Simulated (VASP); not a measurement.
# LaTe (scan) (Fm-3m) in VASP: relaxation of cell and atoms with r2SCAN

Aim: the relaxation of cell and atoms of LaTe (scan) with r2SCAN.

All numbers are computed with VASP 6.6.1; they aren't measurements. Logs are shortened: lines on timing, memory, paths and dates and some standing lists are left out, and cuts for length are marked.

## Step 1: The structure

Symmetry: Fm-3m, No. 225, cubic system. The conventional cell has a = 6.193 Å, b = 6.193 Å, c = 6.193 Å, α = 90.00°, β = 90.00°, γ = 90.00°. La (site symmetry m-3m) has 6 Te at 3.10 Å as nearest neighbours. Te (site symmetry m-3m) has 6 La at 3.10 Å as nearest neighbours.

## Step 2: Relaxation of cell and atoms, r2SCAN, target pressure 15 GPa, at which the enthalpy is minimised

File POSCAR:

```
LaTe
1.0
    0.0000000000      3.0964557885      3.0964557885
    3.0964557885      0.0000000000      3.0964557885
    3.0964557885      3.0964557885      0.0000000000
La Te
1 1
Direct
    0.0000000000      0.0000000000      0.0000000000
    0.5000000000      0.5000000000      0.5000000000
```

File INCAR.step1:

```
PREC = Accurate ; ENCUT = 600
ISMEAR = 0 ; SIGMA = 0.1
LREAL = False ; LASPH = True
NELM = 100 ; GGA = PE
ALGO = Normal ; EDIFF = 1E-4
LWAVE = True ; LCHARG = False
```

File INCAR.step2:

```
PREC = Accurate ; ENCUT = 600
EDIFF = 1E-6 ; ISMEAR = 0
SIGMA = 0.1 ; LREAL = False
LASPH = True ; NELM = 100
ALGO = Normal ; ISIF = 3
LWAVE = False ; LCHARG = False
METAGGA = R2SCAN ; LMIXTAU = True
IBRION = 2 ; NSW = 70
EDIFFG = -0.004 ; PSTRESS = 150.0
ISTART = 1
```

File KPOINTS:

```
regular mesh
0
Gamma
  12 12 12
```

Potentials or basis: VASP PAW PBE potentials, release 64 (La, Te).

Command:

```
cat potpaw_PBE.64/La/POTCAR potpaw_PBE.64/Te/POTCAR > POTCAR
cp INCAR.step1 INCAR
mpirun -np 1 vasp_std > vasp.out
cp INCAR.step2 INCAR
mpirun -np 1 vasp_std > vasp.out
```

OUTCAR:

```text
PREC = Accurate
   ENCUT = 600
   EDIFF = 1E-6
   ISMEAR = 0
   LREAL = False
   LASPH = True
   NELM = 100
   ISIF = 3
   METAGGA = R2SCAN
   IBRION = 2
   NSW = 70
   EDIFFG = -0.004
   PSTRESS = 150.0
   ISTART = 1

 ion  position               nearest neighbor table
   1  0.000  0.000  0.000-   2 3.10   2 3.10   2 3.10   2 3.10   2 3.10   2 3.10
   2  0.500  0.500  0.500-   1 3.10   1 3.10   1 3.10   1 3.10   1 3.10   1 3.10

  LATTYP: Found a face centered cubic cell.
 ALAT       =     6.1929115770

  Lattice vectors:

 A1 = (   0.0000000000,   3.0964557885,   3.0964557885)
 A2 = (   3.0964557885,   0.0000000000,   3.0964557885)
 A3 = (   3.0964557885,   3.0964557885,   0.0000000000)

Analysis of symmetry for initial positions (statically):
=====================================================================
 Subroutine PRICEL returns:
 Original cell was already a primitive cell.

 Routine SETGRP: Setting up the symmetry group for a
 face centered cubic supercell.

 Subroutine GETGRP returns: Found 48 space group operations
 (whereof 48 operations were pure point group operations)
 out of a pool of 48 trial point group operations.

The static configuration has the point symmetry O_h .

Analysis of symmetry for dynamics (positions and initial velocities):
=====================================================================
 Subroutine PRICEL returns:
 Original cell was already a primitive cell.

 Routine SETGRP: Setting up the symmetry group for a
 face centered cubic supercell.

 Subroutine GETGRP returns: Found 48 space group operations
 (whereof 48 operations were pure point group operations)
 out of a pool of 48 trial point group operations.

The dynamic configuration has the point symmetry O_h .

 Subroutine INISYM returns: Found 48 space group operations
 (whereof 48 operations are pure point group operations),
 and found     1 'primitive' translations

----------------------------------------------------------------------------------------

                                     Primitive cell

  volume of cell :      59.3779

  direct lattice vectors                    reciprocal lattice vectors
     0.000000000  3.096455789  3.096455789    -0.161474936  0.161474936  0.161474936
     3.096455789  0.000000000  3.096455789     0.161474936 -0.161474936  0.161474936
     3.096455789  3.096455789  0.000000000     0.161474936  0.161474936 -0.161474936

  length of vectors
     4.379049771  4.379049771  4.379049771     0.279682793  0.279682793  0.279682793

  position of ions in fractional coordinates (direct lattice)
     0.000000000  0.000000000  0.000000000
     0.500000000  0.500000000  0.500000000

  ion indices of the primitive-cell ions
   primitive index   ion index
                 1           1
                 2           2

----------------------------------------------------------------------------------------

 KPOINTS: regular mesh

Automatic generation of k-mesh.
 Grid dimensions read from file:
 generate k-points for:   12   12   12

 Generating k-lattice:

  Cartesian coordinates                     Fractional coordinates (reciprocal lattice)
    -0.013456245  0.013456245  0.013456245     0.083333333  0.000000000  0.000000000
     0.013456245 -0.013456245  0.013456245     0.000000000  0.083333333  0.000000000
     0.013456245  0.013456245 -0.013456245     0.000000000  0.000000000  0.083333333

  Length of vectors
     0.023306899  0.023306899  0.023306899

  Shift w.r.t. Gamma in fractional coordinates (k-lattice)
     0.000000000  0.000000000  0.000000000

 Subroutine IBZKPT returns following result:
 ===========================================

 Found     72 irreducible k-points:

 Following reciprocal coordinates:
            Coordinates               Weight
  0.000000  0.000000  0.000000      1.000000
  0.083333  0.000000  0.000000      8.000000
  0.166667  0.000000  0.000000      8.000000
  0.250000  0.000000  0.000000      8.000000
  0.333333  0.000000  0.000000      8.000000
  0.416667  0.000000  0.000000      8.000000
[... 16 lines left out ...]
  0.500000  0.166667  0.000000     24.000000
 -0.416667  0.166667  0.000000     24.000000
 [... further k-points ...]
   k-points           NKPTS =     72   k-points in BZ     NKDIM =     72   number of bands    NBANDS=     12
   number of dos      NEDOS =    301   number of ions     NIONS =      2
   total plane-waves  NPLWV =  46656
   dimension x,y,z NGX =    36 NGY =   36 NGZ =   36
   dimension x,y,z NGXF=    72 NGYF=   72 NGZF=   72
   ions per type =               1   1
   NGX,Y,Z   is equivalent  to a cutoff of  13.67, 13.67, 13.67 a.u.
   NGXF,Y,Z  is equivalent  to a cutoff of  27.33, 27.33, 27.33 a.u.
 SYSTEM =  unknown system
   PREC   = accura    normal or accurate (medium, high low for compatibility)
   ISTART =      1    job   : 0-new  1-cont  2-samecut
   ICHARG =      0    charge: 1-file 2-atom 10-const
   ISPIN  =      1    spin polarized calculation?
   LNONCOLLINEAR =      F non collinear calculations
   LSORBIT =      F    spin-orbit coupling
   LASPH  =      T    aspherical Exc in radial PAW
   ENCUT  =  600.0 eV  44.10 Ry    6.64 a.u.   8.75  8.75  8.75*2*pi/ulx,y,z
   NELM   =    100;   NELMIN=  2; NELMDL=  0     # of ELM steps
   EDIFF  = 0.1E-05   stopping-criterion for ELM
   LREAL  =      F    real-space projection
   EDIFFG = -.4E-02   stopping-criterion for IOM
   NSW    =     70    number of steps for IOM
   IBRION =      2    ionic relax: 0-MD 1-quasi-New 2-CG
   NFREE  =      1    steps in history (QN), initial steepest desc. (CG)
   ISIF   =      3    stress and relaxation
   ISYM   =      2    0-nonsym 1-usesym 2-fastsym
   POTIM  = 0.5000    time-step for ionic-motion
   TEBEG  =    0.0;   TEEND  =   0.0 temperature during run
   PSTRESS=  150.0 pullay stress
   NELECT =      17.0000    total number of electrons
   NUPDOWN=      -1.0000    fix difference up-down
   EMIN   =  10.00;   EMAX   =-10.00  energy-range for DOS
   EFERMI =   0.00;   METHOD = LEGACY
   ISMEAR =     0;   SIGMA  =   0.10  broadening in eV -4-tet -1-fermi 0-gaus
   EFERMI_NEDOS =   21; number of points for ismear=-14 and -15
   IALGO  =     38    algorithm
   IMIX   =      4    mixing-type and parameters
     AMIX     =   0.40;   BMIX     =  1.00
     AMIX_MAG =   1.60;   BMIX_MAG =  1.00
  volume/ion in A,a.u.               =      29.69       200.35
  Fermi-wavevector in a.u.,A,eV,Ry     =   1.078987  2.038990 15.840082  1.164213
  Thomas-Fermi vector in A             =   2.214940
   LORBIT       =      0    0 simple, 1 ext, 2 COOP (PROOUT), +10 PAW based schemes
   METAGGA = R2SCAN    functional components
   LHFCALC =     F    Hartree Fock is set to
   AEXX    =    0.0000 exact exchange contribution
   IVDW    =     0    specifies the selected vdW correction
   LEPSILON=     F    determine dielectric tensor
   LRPA    =     F    only Hartree local field effects (RPA)
 conjugate gradient relaxation of ions
 non-spin polarized calculation
 Gauss-broadening in eV      SIGMA  =   0.10
  energy-cutoff  :      600.00
  volume of cell :       59.38
 maximum number of plane-waves:      2006
   NGX = 17   NGY = 17   NGZ = 17

--------------------------------------- Ionic step        1  -------------------------------------------

 number of electron      17.0000000 magnetization

 Free energy of the ion-electron system (eV)
  ---------------------------------------------------
  ext. energy  EPLUGINS =         0.00000000
  ---------------------------------------------------
  free energy    TOTEN  =       -58.56877692 eV

  energy without entropy =      -58.56417365  energy(sigma->0) =      -58.56647528

 E-fermi :   9.7695     XC(G=0): -10.5583

 val. band max:        9.7196945342   @ k =   0.0833   0.0000   0.0000
 cond. band min:       9.7842982300   @ k =  -0.1667   0.2500   0.0833
 fundamental gap:      0.0646036959
 Fermi energy:         9.7694947338

 k-point     1 :       0.0000    0.0000    0.0000
  band No.  band energies     occupation
      1     -24.6965      2.00000
      2      -7.9653      2.00000
      3      -7.9653      2.00000
      4      -7.9653      2.00000
      5      -3.4737      2.00000
      6       7.1640      2.00000
      7       7.1640      2.00000
      8       7.1640      2.00000
      9       9.6754      1.81648
     10       9.6754      1.81648
     11       9.6755      1.81648
     12      10.4788      0.00000

 k-point     2 :       0.0833    0.0000    0.0000
  band No.  band energies     occupation
      1     -24.6935      2.00000
      2      -8.0311      2.00000
      3      -7.9661      2.00000
      4      -7.9661      2.00000
      5      -3.3631      2.00000
      6       6.8179      2.00000
      7       6.9356      2.00000
      8       6.9356      2.00000
      9       9.7197      1.51874
     10       9.7850      0.82635
     11       9.7850      0.82632
     12      10.7348      0.00000
[... 435 lines left out ...]
  FREE ENERGIE OF THE ION-ELECTRON SYSTEM (eV)
  ---------------------------------------------------
  free  energy   TOTEN  =       -58.4073210502 eV

  energy  without entropy=      -58.4029908865  energy(sigma->0) =      -58.40515597

  enthalpy is  TOTEN    =       -53.0349439953 eV   P V=        5.3723770549

--------------------------------------- Ionic step        4  -------------------------------------------

 number of electron      16.9999999 magnetization

 Free energy of the ion-electron system (eV)
  ---------------------------------------------------
  ext. energy  EPLUGINS =         0.00000000
  ---------------------------------------------------
  free energy    TOTEN  =       -58.40346364 eV

  energy without entropy =      -58.39913908  energy(sigma->0) =      -58.40130136

 E-fermi :  10.1431     XC(G=0): -10.7299

 val. band max:       10.0853672653   @ k =   0.0833   0.0000   0.0000
 cond. band min:      10.1513476256   @ k =   0.0833   0.0000   0.0000
 fundamental gap:      0.0659803603
 Fermi energy:        10.1431056790

 k-point     1 :       0.0000    0.0000    0.0000
  band No.  band energies     occupation
      1     -24.2030      2.00000
      2      -7.4799      2.00000
      3      -7.4799      2.00000
      4      -7.4799      2.00000
      5      -3.1587      2.00000
      6       7.5808      2.00000
      7       7.5808      2.00000
      8       7.5808      2.00000
      9      10.0368      1.86734
     10      10.0368      1.86734
     11      10.0368      1.86734
     12      10.8889      0.00000

 k-point     2 :       0.0833    0.0000    0.0000
  band No.  band energies     occupation
      1     -24.1993      2.00000
      2      -7.5580      2.00000
      3      -7.4808      2.00000
      4      -7.4808      2.00000
      5      -3.0339      2.00000
      6       7.2221      2.00000
      7       7.3354      2.00000
      8       7.3354      2.00000
      9      10.0854      1.58581
     10      10.1513      0.90721
     11      10.1513      0.90721
     12      11.1626      0.00000
[... 352 lines left out ...]
 POSITION                                       TOTAL-FORCE (eV/Angst)
 -----------------------------------------------------------------------------------
      3.06065      3.06065      6.12131         0.000000     -0.000000     -0.000000
      3.06065      3.06065      3.06065        -0.000000      0.000000      0.000000
 -----------------------------------------------------------------------------------
    total drift:                                0.000000     -0.000000      0.000000

  FREE ENERGIE OF THE ION-ELECTRON SYSTEM (eV)
  ---------------------------------------------------
  free  energy   TOTEN  =       -58.4034636382 eV

  energy  without entropy=      -58.3991390772  energy(sigma->0) =      -58.40130136

  enthalpy is  TOTEN    =       -53.0349543847 eV   P V=        5.3685092535

 reached required accuracy - stopping structural energy minimisation
```

Wall time 17 min (1 thread of Intel Xeon Platinum 8259CL at 2.50GHz (Skylake/Cascade Lake), shared host); peak memory 0.31 GiB.

What came out:

```
Free energy                                            : -58.4035 eV
Relaxed volume                                         : 28.67 Å³/atom
Relaxed cell                                           : a = 4.328 Å, b = 4.328 Å, c = 4.328 Å, α = 60.00°, β = 60.00°, γ = 60.00°
Space group after relaxing (to 0.05 Å)                 : Fm-3m (No. 225)
Energy change on relaxing (the enthalpy is what falls) : +82.7 meV/atom
Ionic steps                                            : 4
Pressure after relaxing                                : 15.0 GPa
Band gap on the k mesh                                 : none (metal or under the smearing width)
```

Step by step:
| step | energy change (eV) | largest force (eV/Å) | pressure (GPa) | volume (Å³) |
| --- | --- | --- | --- | --- |
| 1 | 0.0000 | 0.0000 | 11.14 | 59.38 |
| 2 | 0.6406 | 0.0000 | 24.52 | 53.43 |
| 3 | 0.1615 | 0.0000 | 14.91 | 57.38 |
| 4 | 0.1653 | 0.0000 | 14.99 | 57.34 |

Final structure:
```
La Te
1.0
     0.00000    3.06065    3.06065
     3.06065    0.00000    3.06065
     3.06065    3.06065    0.00000
La Te
1 1
Direct
  0.00000 0.00000 0.00000
  0.50000 0.50000 0.50000
```

Caveat: the cell is relaxed towards a set pressure, so the enthalpy falls and the energy may rise; the PAW data sets were made with another functional, which shifts forces and pressure a little.
